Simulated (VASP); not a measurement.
# Ti8Bi4O21 (a cell with a defect) (V_O hop (2.6 A)) in VASP: notebook

The runs below take Ti8Bi4O21 (a cell with a defect) (V_O hop (2.6 A)) through single point, with PBEsol.

Everything below comes from runs of VASP 6.6.1. Logs are shortened: lines on timing, memory, paths and dates and some standing lists are left out, and cuts for length are marked.

### 1 The cell of the first run

The cell holds a defect, 33 atoms: a = 7.531 Å, b = 7.575 Å, c = 7.684 Å, α = 83.25°, β = 75.82°, γ = 75.61°.

### 2 Single point, PBEsol

INCAR

```
PREC     = Accurate       # precision mode
ENCUT    = 520            # plane-wave cutoff, eV
EDIFF    = 1E-7           # SCF threshold, eV
ISMEAR   = 0              # smearing method
SIGMA    = 0.01           # smearing width, eV
LREAL    = Auto         
LASPH    = True           # aspherical terms in the spheres
NELM     = 80             # most SCF steps
ALGO     = Normal         # electronic algorithm
ISIF     = 2              # what is computed and relaxed
LWAVE    = False          # write WAVECAR
LCHARG   = False          # write CHGCAR
GGA      = PS             # functional
NBANDS   = 163            # bands
NELECT   = 280.0
```

KPOINTS

```
Automatic mesh
0
Gamma
  1 1 1
  0.25 0.25 0.25
```

POSCAR

```
Ti8Bi4O21
1.0
    0.0000000000     -7.5311392200      0.0000000000
   -7.3371403700     -1.8827848000      0.0057285300
   -0.4549366300     -1.8827848000     -7.4358350600
Ti Bi O
8 4 21
Direct
    0.1780541921      0.7071905945      0.5220800530
    0.3131561429      0.3041272353      0.4665612099
    0.1714400923      0.1045068285      0.2377446052
    0.3221563832      0.9154995543      0.7995734734
    0.7085463880      0.7011572332      0.5229122982
    0.8090792611      0.2928957692      0.4670532407
    0.6642817212      0.0973507617      0.2262618338
    0.8291389455      0.8982419649      0.7857349657
    0.4477499042      0.3493440559      0.8519420047
    0.0495523996      0.6379694761      0.1214046062
    0.9428992542      0.3488370200      0.8652541741
    0.5487982262      0.6354341213      0.1258255590
    0.1283192648      0.3575361014      0.0488824931
    0.3592044755      0.6277161255      0.9440296663
    0.2485403962      0.8915597246      0.3683153680
    0.3016221323      0.1335638129      0.6719343670
    0.2739473030      0.5447090411      0.3260812488
    0.2637644613      0.4826264071      0.6518299156
    0.1164076543      0.8409707305      0.7429775515
    0.3990563021      0.1778753401      0.2325063628
    0.0749667120      0.2723625798      0.4408757336
    0.2459751867     -0.0084162762      0.0184342157
    0.6672859918      0.3519771421      0.0504912103
    0.8555190138      0.6348671877      0.9272397518
    0.6314613698      0.8863402751      0.3646287747
    0.7992665718      0.1210415853      0.6693127739
    0.8034508045      0.5355344353      0.3312168445
    0.6695906233      0.4760242164      0.6524546174
    0.5923858699      0.8392647594      0.7435005899
    0.9035447858      0.1255071052      0.2684170581
    0.9278239651      0.7409202294      0.5480813319
    0.5770638719      0.2723323311      0.4236732040
    0.7642428946     -0.0184104732      0.0088742602
```

Potentials or basis: VASP PAW PBE potentials, release 64 (Ti_sv, Bi_d, O).

The run is started by

```console
cat potpaw_PBE.64/Ti_sv/POTCAR potpaw_PBE.64/Bi_d/POTCAR potpaw_PBE.64/O/POTCAR > POTCAR
mpirun -np 1 vasp_std > vasp.out
```

OUTCAR:

```text
PREC = Accurate
   ENCUT = 520
   EDIFF = 1E-7
   ISMEAR = 0
   LREAL = Auto
   LASPH = True
   NELM = 80
   ISIF = 2
   GGA = PS
   NELECT = 280.0

 ion  position               nearest neighbor table
   1  0.178  0.707  0.522-  31 1.80  15 1.82  18 1.92  17 1.94  19 1.98
   2  0.313  0.304  0.467-  32 1.89  16 1.92  21 1.93  18 1.98  17 2.00  20 2.02
   3  0.171  0.105  0.238-  15 1.84  22 1.88  20 1.92  30 1.94  21 2.01  13 2.27
   4  0.322  0.915  0.800-  22 1.76  16 1.81  29 1.92  19 1.93  14 2.31
   5  0.709  0.701  0.523-  31 1.81  25 1.82  28 1.92  27 1.93  29 1.99
   6  0.809  0.293  0.467-  32 1.90  26 1.91  21 1.93  30 1.98  27 2.00  28 2.02
   7  0.664  0.097  0.226-  25 1.85  33 1.88  20 1.93  30 1.97  32 2.01  23 2.22
   8  0.829  0.898  0.786-  26 1.80  33 1.81  19 2.05  29 2.05  24 2.14  31 2.17
   9  0.448  0.349  0.852-  14 2.19  28 2.29  18 2.30  13 2.50  23 2.51  16 2.82  26 2.91  12 3.52
                            10 3.58  11 3.75  11 3.78
  10  0.050  0.638  0.121-  13 2.16  24 2.34  27 2.36  14 2.38  17 2.51  11 3.46   9 3.58  12 3.76
                            12 3.77
  11  0.943  0.349  0.865-  24 2.18  23 2.21  13 2.23  28 2.85  18 2.91  16 2.93  10 3.46  12 3.53
                             9 3.75   9 3.78
  12  0.549  0.635  0.126-  23 2.20  14 2.24  24 2.44  17 2.45  27 2.69   9 3.52  11 3.53  10 3.76
                            10 3.77
  13  0.128  0.358  0.049-  10 2.16  11 2.23   3 2.27   9 2.50
  14  0.359  0.628  0.944-   9 2.19  12 2.24   4 2.31  10 2.38
  15  0.249  0.892  0.368-   1 1.82   3 1.84
  16  0.302  0.134  0.672-   4 1.81   2 1.92   9 2.82  11 2.93
  17  0.274  0.545  0.326-   1 1.94   2 2.00  12 2.45  10 2.51
  18  0.264  0.483  0.652-   1 1.92   2 1.98   9 2.30  11 2.91
  19  0.116  0.841  0.743-   4 1.93   1 1.98   8 2.05
  20  0.399  0.178  0.233-   3 1.92   7 1.93   2 2.02
  21  0.075  0.272  0.441-   2 1.93   6 1.93   3 2.01
  22  0.246  0.992  0.018-   4 1.76   3 1.88
  23  0.667  0.352  0.050-  12 2.20  11 2.21   7 2.22   9 2.51
  24  0.856  0.635  0.927-   8 2.14  11 2.18  10 2.34  12 2.44
  25  0.631  0.886  0.365-   5 1.82   7 1.85
  26  0.799  0.121  0.669-   8 1.80   6 1.91   9 2.91
  27  0.803  0.536  0.331-   5 1.93   6 2.00  10 2.36  12 2.69
  28  0.670  0.476  0.652-   5 1.92   6 2.02   9 2.29  11 2.85
  29  0.592  0.839  0.744-   4 1.92   5 1.99   8 2.05
  30  0.904  0.126  0.268-   3 1.94   7 1.97   6 1.98
  31  0.928  0.741  0.548-   1 1.80   5 1.81   8 2.17
  32  0.577  0.272  0.424-   2 1.89   6 1.90   7 2.01
  33  0.764  0.982  0.009-   8 1.81   7 1.88

  Warning from LATTYP: Got some problem with cell dimensions!
  Tried to take original basis but could not verify dimensions!
  LATTYP: Found a triclinic cell.
 ALAT       =     7.6839761179
 B/A-ratio  =     1.3191286402
 C/A-ratio  =     1.4844198406
 COS(alpha) =     0.0144007449
 COS(beta)  =     0.5899252443
 COS(gamma) =     0.6702526958

  Lattice vectors:

 A1 = (   0.4549366300,   1.8827848000,   7.4358350600)
 A2 = (  -6.8822037400,   0.0000000000,   7.4415635900)
 A3 = (   7.7920770000,  -3.7655696200,   7.4301065300)

Analysis of symmetry for initial positions (statically):
=====================================================================
 Subroutine PRICEL returns:
 Original cell was already a primitive cell.

 Routine SETGRP: Setting up the symmetry group for a
 triclinic supercell.

 Subroutine GETGRP returns: Found  1 space group operations
 (whereof  1 operations were pure point group operations)
 out of a pool of  2 trial point group operations.

The static configuration has the point symmetry C_1 .

Analysis of symmetry for dynamics (positions and initial velocities):
=====================================================================
 Subroutine PRICEL returns:
 Original cell was already a primitive cell.

 Routine SETGRP: Setting up the symmetry group for a
 triclinic supercell.

 Subroutine GETGRP returns: Found  1 space group operations
 (whereof  1 operations were pure point group operations)
 out of a pool of  2 trial point group operations.

The dynamic configuration has the point symmetry C_1 .

 Subroutine INISYM returns: Found  1 space group operations
 (whereof  1 operations are pure point group operations),
 and found     1 'primitive' translations

----------------------------------------------------------------------------------------

                                     Primitive cell

  volume of cell :     410.9018

  direct lattice vectors                    reciprocal lattice vectors
     0.000000000 -7.531139220  0.000000000     0.034097841 -0.132782036  0.031534810
    -7.337140370 -1.882784800  0.005728530    -0.136286371  0.000000000  0.008338225
    -0.454936630 -1.882784800 -7.435835060    -0.000104994  0.000000000 -0.134477463

  length of vectors
     7.531139220  7.574862390  7.683976118     0.140670452  0.136541206  0.134477504

  position of ions in fractional coordinates (direct lattice)
     0.178054192  0.707190594  0.522080053
     0.313156143  0.304127235  0.466561210
     0.171440092  0.104506828  0.237744605
     0.322156383  0.915499554  0.799573473
     0.708546388  0.701157233  0.522912298
     0.809079261  0.292895769  0.467053241
[... 25 lines left out ...]
     0.577063872  0.272332331  0.423673204
     0.764242895  0.981589527  0.008874260

  ion indices of the primitive-cell ions
   primitive index   ion index
                 1           1
                 2           2
                 3           3
                 4           4
                 5           5
                 6           6
[... 25 lines left out ...]
                32          32
                33          33

----------------------------------------------------------------------------------------

 KPOINTS: Automatic mesh

Automatic generation of k-mesh.
 Grid dimensions read from file:
 generate k-points for:    1    1    1

 Generating k-lattice:

  Cartesian coordinates                     Fractional coordinates (reciprocal lattice)
     0.034097841 -0.132782036  0.031534810     1.000000000 -0.000000000 -0.000000000
    -0.136286371  0.000000000  0.008338225     0.000000000  1.000000000 -0.000000000
    -0.000104994  0.000000000 -0.134477463     0.000000000 -0.000000000  1.000000000

  Length of vectors
     0.140670452  0.136541206  0.134477504

  Shift w.r.t. Gamma in fractional coordinates (k-lattice)
     0.250000000  0.250000000  0.250000000

 Subroutine IBZKPT returns following result:
 ===========================================

 Found      1 irreducible k-points:

 Following reciprocal coordinates:
            Coordinates               Weight
  0.250000  0.250000  0.250000      2.000000
   k-points           NKPTS =      1   k-points in BZ     NKDIM =      1   number of bands    NBANDS=    163
   number of dos      NEDOS =    301   number of ions     NIONS =     33
   total plane-waves  NPLWV = 188160
   dimension x,y,z NGX =    56 NGY =   56 NGZ =   60
   dimension x,y,z NGXF=   112 NGYF=  112 NGZF=  120
   ions per type =               8   4  21
   NGX,Y,Z   is equivalent  to a cutoff of  12.36, 12.29, 12.98 a.u.
   NGXF,Y,Z  is equivalent  to a cutoff of  24.72, 24.58, 25.96 a.u.
 SYSTEM =  unknown system
   PREC   = accura    normal or accurate (medium, high low for compatibility)
   ISTART =      0    job   : 0-new  1-cont  2-samecut
   ICHARG =      2    charge: 1-file 2-atom 10-const
   ISPIN  =      1    spin polarized calculation?
   LNONCOLLINEAR =      F non collinear calculations
   LSORBIT =      F    spin-orbit coupling
   LASPH  =      T    aspherical Exc in radial PAW
   ENCUT  =  520.0 eV  38.22 Ry    6.18 a.u.  14.00 14.08 14.29*2*pi/ulx,y,z
   NELM   =     80;   NELMIN=  2; NELMDL= -5     # of ELM steps
   EDIFF  = 0.1E-06   stopping-criterion for ELM
   LREAL  =      T    real-space projection
   EDIFFG = 0.1E-05   stopping-criterion for IOM
   NSW    =      0    number of steps for IOM
   IBRION =     -1    ionic relax: 0-MD 1-quasi-New 2-CG
   NFREE  =      0    steps in history (QN), initial steepest desc. (CG)
   ISIF   =      2    stress and relaxation
   ISYM   =      2    0-nonsym 1-usesym 2-fastsym
   POTIM  = 0.5000    time-step for ionic-motion
   TEBEG  =    0.0;   TEEND  =   0.0 temperature during run
   PSTRESS=    0.0 pullay stress
   NELECT =     280.0000    total number of electrons
   NUPDOWN=      -1.0000    fix difference up-down
   EMIN   =  10.00;   EMAX   =-10.00  energy-range for DOS
   EFERMI =   0.00;   METHOD = LEGACY
   ISMEAR =     0;   SIGMA  =   0.01  broadening in eV -4-tet -1-fermi 0-gaus
   EFERMI_NEDOS =   21; number of points for ismear=-14 and -15
   IALGO  =     38    algorithm
   IMIX   =      4    mixing-type and parameters
     AMIX     =   0.40;   BMIX     =  1.00
     AMIX_MAG =   1.60;   BMIX_MAG =  1.00
  volume/ion in A,a.u.               =      12.45        84.03
  Fermi-wavevector in a.u.,A,eV,Ry     =   1.440616  2.722369 28.237176  2.075374
  Thomas-Fermi vector in A             =   2.559340
   LORBIT       =      0    0 simple, 1 ext, 2 COOP (PROOUT), +10 PAW based schemes
   GGA     = PS    functional components
   LHFCALC =     F    Hartree Fock is set to
   AEXX    =    0.0000 exact exchange contribution
   IVDW    =     0    specifies the selected vdW correction
   LEPSILON=     F    determine dielectric tensor
   LRPA    =     F    only Hartree local field effects (RPA)
 non-spin polarized calculation
 Gauss-broadening in eV      SIGMA  =   0.01
  energy-cutoff  :      520.00
  volume of cell :      410.90
 maximum number of plane-waves:     11075
 NGX is ok and might be reduce to    56
   NGX = 27   NGY = 29   NGZ = 29

 number of electron     279.9999985 magnetization

 Free energy of the ion-electron system (eV)
  ---------------------------------------------------
  ext. energy  EPLUGINS =         0.00000000
  ---------------------------------------------------
  free energy    TOTEN  =      -290.68133483 eV

  energy without entropy =     -290.68133483  energy(sigma->0) =     -290.68133483

 E-fermi :   4.7040     XC(G=0): -11.1495

 val. band max:        4.5746836791   @ k =   0.2500   0.2500   0.2500
 cond. band min:       7.1519133111   @ k =   0.2500   0.2500   0.2500
 fundamental gap:      2.5772296320
 Fermi energy:         4.7039812981

 k-point     1 :       0.2500    0.2500    0.2500
  band No.  band energies     occupation
      1     -51.5217      2.00000
      2     -51.4571      2.00000
      3     -51.4469      2.00000
      4     -51.4320      2.00000
      5     -51.4278      2.00000
      6     -51.4203      2.00000
[... 144 lines left out ...]
    151       8.1110      0.00000
    152       8.1547      0.00000
 [bands above 152 left out]

------------------------ aborting loop because EDIFF is reached ----------------------------------------

  FORCE on cell =-STRESS in cart. coord.  units (eV):
  Direction    XX          YY          ZZ          XY          YZ          ZX
  --------------------------------------------------------------------------------------
  -------------------------------------------------------------------------------------
  Total      -25.0126351    -21.6103180    -19.0383911      0.1192235      0.1782726      5.3647542
  in kB      -97.5286099    -84.2623842    -74.2339943      0.4648731      0.6951157     20.9181086
  external PRESSURE =     -85.3416628 kB  Pullay stress =       0.0000000 kB

 VOLUME and BASIS-vectors are now :
 -----------------------------------------------------------------------------
  energy-cutoff  :      520.00
  volume of cell :      410.90
      direct lattice vectors                 reciprocal lattice vectors
     0.000000000 -7.531139220  0.000000000     0.034097841 -0.132782036  0.031534810
    -7.337140370 -1.882784800  0.005728530    -0.136286371  0.000000000  0.008338225
    -0.454936630 -1.882784800 -7.435835060    -0.000104994  0.000000000 -0.134477463

 POSITION                                       TOTAL-FORCE (eV/Angst)
 -----------------------------------------------------------------------------------
     -5.42627     -3.65540     -3.87805         0.016293     -0.042010     -0.025291
     -2.44368     -3.80946     -3.46753         0.007190     -0.003391      0.013013
     -0.87494     -1.93553     -1.76723        -0.039751      0.010343      0.033453
     -7.08090     -5.65532     -5.94025         0.101158      0.002061      0.037348
     -5.38238     -7.64082     -3.88427        -0.002321      0.051189     -0.041554
     -2.36150     -7.52411     -3.47125        -0.014026      0.002479      0.000526
[... 25 lines left out ...]
     -2.19089     -5.65638     -3.14880        -0.018725      0.000149     -0.013491
     -7.20610     -7.62045     -0.06036        -0.015735     -0.001787     -0.031011
 -----------------------------------------------------------------------------------
    total drift:                                0.019962     -0.008755     -0.008417

  FREE ENERGIE OF THE ION-ELECTRON SYSTEM (eV)
  ---------------------------------------------------
  free  energy   TOTEN  =      -290.6813348281 eV

  energy  without entropy=     -290.6813348281  energy(sigma->0) =     -290.68133483
```

Wall time 3.2 min (1 thread of Intel Xeon Platinum 8488C (Sapphire Rapids), shared host); peak memory 0.45 GiB.

What came out:

```yaml
Free_energy: -290.6813 eV
Largest_force: 0.108 eV/Å
```

Forces in eV/Å, atoms in the order of the input:
```
Ti   0.016 -0.042 -0.025
Ti   0.007 -0.003  0.013
Ti  -0.040  0.010  0.033
Ti   0.101  0.002  0.037
Ti  -0.002  0.051 -0.042
Ti  -0.014  0.002  0.001
Ti  -0.028 -0.026  0.041
Ti   0.103  0.012  0.000
Bi   0.046 -0.006  0.002
Bi  -0.061 -0.023 -0.014
Bi   0.050  0.001  0.056
Bi  -0.040 -0.035 -0.012
O    0.036 -0.011 -0.003
O   -0.031  0.007  0.004
O    0.000 -0.049  0.013
O   -0.041  0.007  0.005
O   -0.002  0.005  0.045
O    0.012 -0.020 -0.052
O   -0.003  0.009 -0.017
O   -0.017 -0.010  0.034
O   -0.013  0.023 -0.014
O   -0.015 -0.001 -0.075
O    0.035  0.021 -0.017
O   -0.014  0.009 -0.004
O    0.002  0.035  0.017
O   -0.066  0.003  0.012
O    0.006  0.003  0.045
O    0.005  0.021 -0.037
O    0.004 -0.011 -0.016
O    0.021  0.008  0.016
O   -0.023  0.007 -0.002
O   -0.019  0.000 -0.013
O   -0.016 -0.002 -0.031
```

Caveat: the k points lie up to 0.88 Å⁻¹ apart; the cell carries a net charge on a neutralising background, which shifts energy and pressure; the cell is charged against a uniform background, so pressure and absolute levels hang on convention; the PAW data sets were made with another functional, which shifts forces and pressure a little; spin-orbit coupling is left out, which moves the levels of the heavy elements.

(Continued in part 2 of 2.)
